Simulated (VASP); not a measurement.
# CaF2 (a cell with a defect) in VASP: a series of runs

Runs on CaF2 (a cell with a defect). Level: PBE0. Tasks: single point.

Program: VASP 6.6.1. These are calculated values, not measurements. Logs are shortened: lines on timing, memory, paths and dates and some standing lists are left out, and cuts for length are marked.

### 1 The cell of the first run

The cell holds a defect, 24 atoms: a = 7.793 Å, b = 7.793 Å, c = 7.793 Å, α = 60.00°, β = 60.00°, γ = 60.00°.

### 2 Single point, PBE0, collinear spin

POSCAR

```
CaF2
1.0
    0.0000000000      5.5104352200      5.5104352200
    5.5104352200      0.0000000000      5.5104352200
    5.5104352200      5.5104352200      0.0000000000
Ca F
8 16
Direct
    0.0005097974      0.0005097974      0.0082079325
    0.0005097974      0.0005097974      0.4907724726
    0.0005925553      0.4994074447      0.0000000000
   -0.0232405034      0.5232405034      0.5000000000
    0.4994074447      0.0005925553      0.0000000000
    0.5232405034     -0.0232405034      0.5000000000
    0.4994902026      0.4994902026     -0.0082079325
    0.4994902026      0.4994902026      0.5092275274
    0.1261262044      0.1261262044      0.1238737956
    0.3385463827      0.3385463827      0.4114536173
    0.1614536173      0.1614536173      0.5885463827
    0.3738737956      0.3738737956      0.8761262044
    0.1257859760      0.6251054079      0.1302001115
    0.3742140240      0.8748945921      0.3810914953
    0.1257859760      0.6251054079      0.6189085047
    0.3742140240      0.8748945921      0.8697998885
    0.6251054079      0.1257859760      0.1302001115
    0.8748945921      0.3742140240      0.3810914953
    0.6251054079      0.1257859760      0.6189085047
    0.8748945921      0.3742140240      0.8697998885
    0.6114864779      0.6114864779      0.1385135221
    0.8783482640      0.8783482640      0.3716517360
    0.6216517360      0.6216517360      0.6283482640
    0.8885135221      0.8885135221      0.8614864779
```

INCAR.step1

```
ALGO = Normal
EDIFF = 1E-5
ENCUT = 520
GGA = PE
ISIF = 2
ISMEAR = -1
ISPIN = 2
LASPH = T
LCHARG = F
LORBIT = 11
LREAL = Auto
LUSENCCL = F
LWAVE = T
MAGMOM = 0 0 0 0 0 0 0 0 0 0.52 0.52 0 0 0 0 0 0 0 0 0 0.01 0 0 0.01
NBANDS = 118
NELECT = 191.0
NELM = 150
NUPDOWN = 1.0
PREC = Accurate
SIGMA = 0.01
```

INCAR.step2

```
AEXX = 0.25
ALGO = Normal
EDIFF = 1E-6
ENCUT = 520
GGA = PE
ISIF = 2
ISMEAR = -1
ISPIN = 2
ISTART = 1
LASPH = T
LCHARG = F
LHFCALC = T
LORBIT = 11
LREAL = Auto
LUSENCCL = F
LWAVE = F
MAGMOM = 0 0 0 0 0 0 0 0 0 0.52 0.52 0 0 0 0 0 0 0 0 0 0.01 0 0 0.01
NBANDS = 118
NELECT = 191.0
NELM = 150
NUPDOWN = 1.0
PREC = Accurate
PRECFOCK = Fast
SIGMA = 0.01
```

KPOINTS

```
k-points
0
Gamma
  1 1 1
```

Potentials or basis: VASP PAW PBE potentials, release 64 (Ca_sv, F).

The run is started by

```
$ cat potpaw_PBE.64/Ca_sv/POTCAR potpaw_PBE.64/F/POTCAR > POTCAR
$ cp INCAR.step1 INCAR
$ mpirun -np 1 vasp_gam > vasp.out
$ cp INCAR.step2 INCAR
$ mpirun -np 1 vasp_gam > vasp.out
```

OUTCAR:

```text
AEXX = 0.25
   EDIFF = 1E-6
   ENCUT = 520
   GGA = PE
   ISIF = 2
   ISMEAR = -1
   ISPIN = 2
   ISTART = 1
   LASPH = T
   LHFCALC = T
   LORBIT = 11
   LREAL = Auto
   NELECT = 191.0
   NELM = 150
   NUPDOWN = 1.0
   PREC = Accurate
   PRECFOCK = Fast

 ion  position               nearest neighbor table
   1  0.001  0.001  0.008-  22 2.31   9 2.33  24 2.36  16 2.38  20 2.38  17 2.39  13 2.39
   2  0.001  0.001  0.491-  22 2.31   9 2.33  24 2.36  14 2.38  18 2.38  15 2.39  19 2.39
   3  0.001  0.499  0.000-   9 2.38  12 2.38  15 2.42  18 2.42  13 2.42  20 2.42  21 2.48  24 2.48

   4  0.977  0.523  0.500-  22 2.26  23 2.26  10 2.34  11 2.34  13 2.36  20 2.36  18 2.36  15 2.36

   5  0.499  0.001  0.000-   9 2.38  12 2.38  14 2.42  19 2.42  17 2.42  16 2.42  21 2.48  24 2.48

   6  0.523  0.977  0.500-  22 2.26  23 2.26  10 2.34  11 2.34  16 2.36  17 2.36  14 2.36  19 2.36

   7  0.499  0.499  0.992-  23 2.31  12 2.33  21 2.36  13 2.38  17 2.38  16 2.39  20 2.39
   8  0.499  0.499  0.509-  23 2.31  12 2.33  21 2.36  15 2.38  19 2.38  18 2.39  14 2.39
   9  0.126  0.126  0.124-   2 2.33   1 2.33   3 2.38   5 2.38
  10  0.339  0.339  0.411-   4 2.34   6 2.34
  11  0.161  0.161  0.589-   4 2.34   6 2.34
  12  0.374  0.374  0.876-   8 2.33   7 2.33   3 2.38   5 2.38
  13  0.126  0.625  0.130-   4 2.36   7 2.38   1 2.39   3 2.42
  14  0.374  0.875  0.381-   6 2.36   2 2.38   8 2.39   5 2.42
  15  0.126  0.625  0.619-   4 2.36   8 2.38   2 2.39   3 2.42
  16  0.374  0.875  0.870-   6 2.36   1 2.38   7 2.39   5 2.42
  17  0.625  0.126  0.130-   6 2.36   7 2.38   1 2.39   5 2.42
  18  0.875  0.374  0.381-   4 2.36   2 2.38   8 2.39   3 2.42
  19  0.625  0.126  0.619-   6 2.36   8 2.38   2 2.39   5 2.42
  20  0.875  0.374  0.870-   4 2.36   1 2.38   7 2.39   3 2.42
  21  0.611  0.611  0.139-   7 2.36   8 2.36   3 2.48   5 2.48
  22  0.878  0.878  0.372-   4 2.26   6 2.26   2 2.31   1 2.31
  23  0.622  0.622  0.628-   4 2.26   6 2.26   8 2.31   7 2.31
  24  0.889  0.889  0.861-   1 2.36   2 2.36   3 2.48   5 2.48

  LATTYP: Found a face centered cubic cell.
 ALAT       =    11.0208704400

  Lattice vectors:

 A1 = (   0.0000000000,   5.5104352200,   5.5104352200)
 A2 = (   5.5104352200,   0.0000000000,   5.5104352200)
 A3 = (   5.5104352200,   5.5104352200,   0.0000000000)

Analysis of symmetry for initial positions (statically):
=====================================================================
 Subroutine PRICEL returns:
 Original cell was already a primitive cell.

 Routine SETGRP: Setting up the symmetry group for a
 face centered cubic supercell.

[... 205 lines left out ...]
  ext. energy  EPLUGINS =         0.00000000
  ---------------------------------------------------
  free energy    TOTEN  =      -169.57894491 eV

  energy without entropy =     -169.57894491  energy(sigma->0) =     -169.57894491

 E-fermi :  -2.6894     XC(G=0):  -7.3695

 val. band max:       -3.0558033964   @ k =   0.0000   0.0000   0.0000
 cond. band min:       0.1742460876   @ k =   0.0000   0.0000   0.0000
 fundamental gap:      3.2300494839
 Fermi energy:        -2.6894421669

 spin component 1

 k-point     1 :       0.0000    0.0000    0.0000
  band No.  band energies     occupation
      1     -41.2475      1.00000
      2     -41.2333      1.00000
      3     -41.2014      1.00000
      4     -41.1944      1.00000
      5     -41.1930      1.00000
      6     -41.1829      1.00000
[... 99 lines left out ...]
    106       9.6447      0.00000
    107       9.6937      0.00000
 Fermi energy:        -2.6894421669

 spin component 2

 k-point     1 :       0.0000    0.0000    0.0000
  band No.  band energies     occupation
      1     -41.2477      1.00000
      2     -41.2336      1.00000
      3     -41.2014      1.00000
      4     -41.1943      1.00000
      5     -41.1930      1.00000
      6     -41.1829      1.00000
[... 99 lines left out ...]
    106       9.6645      0.00000
    107       9.6953      0.00000
 [bands above 107 left out]

------------------------ aborting loop because EDIFF is reached ----------------------------------------

  FORCE on cell =-STRESS in cart. coord.  units (eV):
  Direction    XX          YY          ZZ          XY          YZ          ZX
  --------------------------------------------------------------------------------------
  -------------------------------------------------------------------------------------
  Total       -6.3216041     -6.3216041    -10.2378581     -1.3450695      0.0000000      0.0000000
  in kB      -30.2656619    -30.2656619    -49.0153366     -6.4397291      0.0000000      0.0000000
  external PRESSURE =     -36.5155535 kB  Pullay stress =       0.0000000 kB

 VOLUME and BASIS-vectors are now :
 -----------------------------------------------------------------------------
  energy-cutoff  :      520.00
  volume of cell :      334.65
      direct lattice vectors                 reciprocal lattice vectors
     0.000000000  5.510435220  5.510435220    -0.090736935  0.090736935  0.090736935
     5.510435220  0.000000000  5.510435220     0.090736935 -0.090736935  0.090736935
     5.510435220  5.510435220  0.000000000     0.090736935  0.090736935 -0.090736935

 POSITION                                       TOTAL-FORCE (eV/Angst)
 -----------------------------------------------------------------------------------
      0.04804      0.04804      0.00562        -0.022691     -0.022691      0.021466
      2.70718      2.70718      0.00562         0.022691      0.022691      0.021466
      2.75195      0.00327      2.75522         0.008020     -0.008020      0.000000
      5.63850      8.13759      8.26565        -0.011114      0.011114      0.000000
      0.00327      2.75195      2.75522        -0.008020      0.008020      0.000000
      8.13759      5.63850      8.26565         0.011114     -0.011114      0.000000
[... 16 lines left out ...]
      6.88804      6.88804      6.85114         0.000000      0.000000      0.002585
      9.64326      9.64326      9.79219         0.000000      0.000000      0.008695
 -----------------------------------------------------------------------------------
    total drift:                                0.000012     -0.000010      0.000001

  FREE ENERGIE OF THE ION-ELECTRON SYSTEM (eV)
  ---------------------------------------------------
  free  energy   TOTEN  =      -169.5789449144 eV

  energy  without entropy=     -169.5789449144  energy(sigma->0) =     -169.57894491

 total charge

# of ion       s       p       d       tot
------------------------------------------
    1        2.014   5.868   0.166   8.047
    2        2.014   5.868   0.166   8.047
    3        2.010   5.862   0.147   8.018
    4        2.018   5.879   0.194   8.091
    5        2.010   5.862   0.147   8.018
    6        2.018   5.879   0.194   8.091
[... 16 lines left out ...]
   23        1.742   4.437   0.000   6.179
   24        1.739   4.403   0.000   6.142
--------------------------------------------------
tot         43.987 117.276   1.344 162.607

 magnetization (x)

# of ion       s       p       d       tot
------------------------------------------
    1       -0.000   0.000   0.000  -0.000
    2       -0.000   0.000   0.000  -0.000
    3       -0.000  -0.000  -0.000  -0.000
    4       -0.000  -0.001  -0.002  -0.003
    5       -0.000  -0.000  -0.000  -0.000
    6       -0.000  -0.001  -0.002  -0.003
[... 16 lines left out ...]
   23        0.000   0.000   0.000   0.000
   24        0.000   0.011   0.000   0.011
--------------------------------------------------
tot          0.012   0.933  -0.005   0.941
```

OSZICAR.step1:

```text
N       E                     dE             d eps       ncg     rms          rms(c)
DAV:   1     0.302010229161E+04    0.30201E+04   -0.11442E+05   472   0.175E+03
DAV:   2     0.227092965296E+03   -0.27930E+04   -0.26764E+04   596   0.521E+02
DAV:   3    -0.127195956124E+03   -0.35429E+03   -0.35213E+03   564   0.196E+02
DAV:   4    -0.144603292675E+03   -0.17407E+02   -0.17369E+02   672   0.394E+01
DAV:   5    -0.145643973522E+03   -0.10407E+01   -0.10403E+01   760   0.834E+00    0.228E+01
DAV:   6    -0.136361141276E+03    0.92828E+01   -0.50958E+01   608   0.215E+01    0.892E+00
DAV:   7    -0.136586818750E+03   -0.22568E+00   -0.34110E+00   664   0.542E+00    0.524E+00
DAV:   8    -0.136754338491E+03   -0.16752E+00   -0.22605E+00   568   0.503E+00    0.362E+00
DAV:   9    -0.136747630151E+03    0.67083E-02   -0.24165E-01   576   0.218E+00    0.194E+00
DAV:  10    -0.136722258324E+03    0.25372E-01   -0.29973E-01   560   0.185E+00    0.394E-01
DAV:  11    -0.136736693835E+03   -0.14436E-01   -0.42338E-02   624   0.605E-01    0.380E-01
DAV:  12    -0.136740296929E+03   -0.36031E-02   -0.14686E-02   640   0.353E-01    0.226E-01
DAV:  13    -0.136741798195E+03   -0.15013E-02   -0.27476E-03   544   0.173E-01    0.856E-02
DAV:  14    -0.136741863348E+03   -0.65153E-04   -0.67344E-04   608   0.687E-02    0.293E-02
DAV:  15    -0.136741894400E+03   -0.31052E-04   -0.13321E-04   544   0.396E-02    0.190E-02
DAV:  16    -0.136741899684E+03   -0.52840E-05   -0.20235E-05   400   0.185E-02
   1 F= -.13674190E+03 E0= -.13674190E+03  d E =-.298444E-07  mag=     1.0000
```

Wall time 8.2 min (1 × NVIDIA H100 80GB with 1 thread of AMD EPYC 7R13 (Zen 3), shared host); peak memory 1.5 GiB.

Results:

| Quantity | Value |
| --- | --- |
| Free energy | -169.5789 eV |
| Largest force | 0.075 eV/Å |
| Net moment | 1.00 μB per cell |
| Site moments | Ca -0.00; F -0.00, +0.46, +0.00, +0.01 (each value once) μB |
| Valence electrons inside the program's atomic spheres | Ca 8.05, 8.02, 8.09 (each value once); F 6.16, 6.00, 6.15, 6.14, 6.18 (each value once) |

Forces in eV/Å, atoms in the order of the input:
```
Ca  -0.023 -0.023  0.021
Ca   0.023  0.023  0.021
Ca   0.008 -0.008  0.000
Ca  -0.011  0.011  0.000
Ca  -0.008  0.008  0.000
Ca   0.011 -0.011  0.000
Ca   0.023  0.023 -0.021
Ca  -0.023 -0.023 -0.021
F    0.000  0.000  0.022
F    0.000  0.000  0.075
F    0.000  0.000 -0.075
F    0.000  0.000 -0.022
F   -0.019 -0.001 -0.001
F   -0.001 -0.019  0.001
F    0.001  0.019 -0.001
F    0.019  0.001  0.001
F   -0.001 -0.019 -0.001
F   -0.019 -0.001  0.001
F    0.019  0.001 -0.001
F    0.001  0.019  0.001
F    0.000  0.000 -0.009
F    0.000  0.000 -0.003
F    0.000  0.000  0.003
F    0.000  0.000  0.009
```

Caveat: the k points lie up to 0.99 Å⁻¹ apart, too coarse for converged energies, forces and pressures; the cell carries a net charge on a neutralising background, which shifts energy and pressure; the cell is charged against a uniform background, so pressure and absolute levels hang on convention; the PAW data sets were made with another functional, which shifts forces and pressure a little; the total moment is fixed, so each spin has its own Fermi level and the state may be an excited one.

(Continued in part 2 of 2.)
